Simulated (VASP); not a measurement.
Here is a VASP 6.6.1 calculation.

POSCAR

```
SrB6
1.0
    4.1878673143      0.0000000000      0.0000000000
    0.0000000000      4.1878673143      0.0000000000
    0.0000000000      0.0000000000      4.1878673143
Sr B
1 6
Direct
    0.0000000000      0.0000000000      0.0000000000
    0.5000000000      0.5000000000      0.2033678385
    0.5000000000      0.5000000000      0.7966321615
    0.2033678385      0.5000000000      0.5000000000
    0.7966321615      0.5000000000      0.5000000000
    0.5000000000      0.2033678385      0.5000000000
    0.5000000000      0.7966321615      0.5000000000
```

The input INCAR.step1:

```
PREC     = Accurate       # precision mode
ENCUT    = 520            # plane-wave cutoff, eV
ISMEAR   = -1             # smearing method
SIGMA    = 0.02           # smearing width, eV
LREAL    = False          # projectors in reciprocal space
LASPH    = True           # aspherical terms in the spheres
NELM     = 100            # most SCF steps
NBANDS   = 23             # bands
GGA      = PE             # functional
ALGO     = Normal         # electronic algorithm
EDIFF    = 1E-4           # SCF threshold, eV
LWAVE    = True           # write WAVECAR
LCHARG   = False          # write CHGCAR
```

The input INCAR.step2:

```
PREC     = Accurate       # precision mode
ENCUT    = 520            # plane-wave cutoff, eV
EDIFF    = 1E-7           # SCF threshold, eV
ISMEAR   = -1             # smearing method
SIGMA    = 0.02           # smearing width, eV
LREAL    = False          # projectors in reciprocal space
LASPH    = True           # aspherical terms in the spheres
NELM     = 100            # most SCF steps
ALGO     = Normal         # electronic algorithm
ISIF     = 2              # what is computed and relaxed
LWAVE    = False          # write WAVECAR
LCHARG   = True           # write CHGCAR
METAGGA  = R2SCAN         # meta-GGA
LMIXTAU  = True         
LELF     = True           # ELF
LVHAR    = True         
NBANDS   = 23             # bands
ISTART   = 1
```

The input KPOINTS:

```
regular mesh
0
Gamma
  6 6 6
```

Potentials or basis: VASP PAW PBE potentials, release 64 (Sr_sv, B).

Run with:

```sh
$ cat potpaw_PBE.64/Sr_sv/POTCAR potpaw_PBE.64/B/POTCAR > POTCAR
$ cp INCAR.step1 INCAR
$ mpirun -np 1 vasp_std > vasp.out
$ cp INCAR.step2 INCAR
$ mpirun -np 1 vasp_std > vasp.out
```

(1) What does it give for the largest force?

(2) Predict the pressure.

(3) What does it give for the band gap on the k mesh?

Answers

(1) 0.031 eV/Å.

(2) 0.4 GPa.

(3) 0.01 eV.

Caveat: the PAW data sets were made with another functional, which shifts forces and pressure a little.

**Experimental background.**

“Bulk Band Gaps in Divalent Hexaborides”, 2001, arxiv:cond-mat/0107429 reports, for a bulk crystal of SrB6: band gap 1.15 ± 0.1 eV.

Measured gap of SrB6: 1.15 eV (“Bulk Band Gaps in Divalent Hexaborides”, 2001, arxiv:cond-mat/0107429). This calculation gives 0.01 eV (-1.14 eV). So large a miss can be the level of theory's own, or it may mean another phase, state or a wrong row. Spin-orbit coupling on Sr is left out. The value is that of r2SCAN on a finite k mesh, which can miss the band edges, without temperature or zero-point motion.

The r2SCAN single point behind this (7 atoms in its input) took 3.6 min of wall time on one MPI rank of Intel Xeon 8259CL. The host was shared with other jobs.
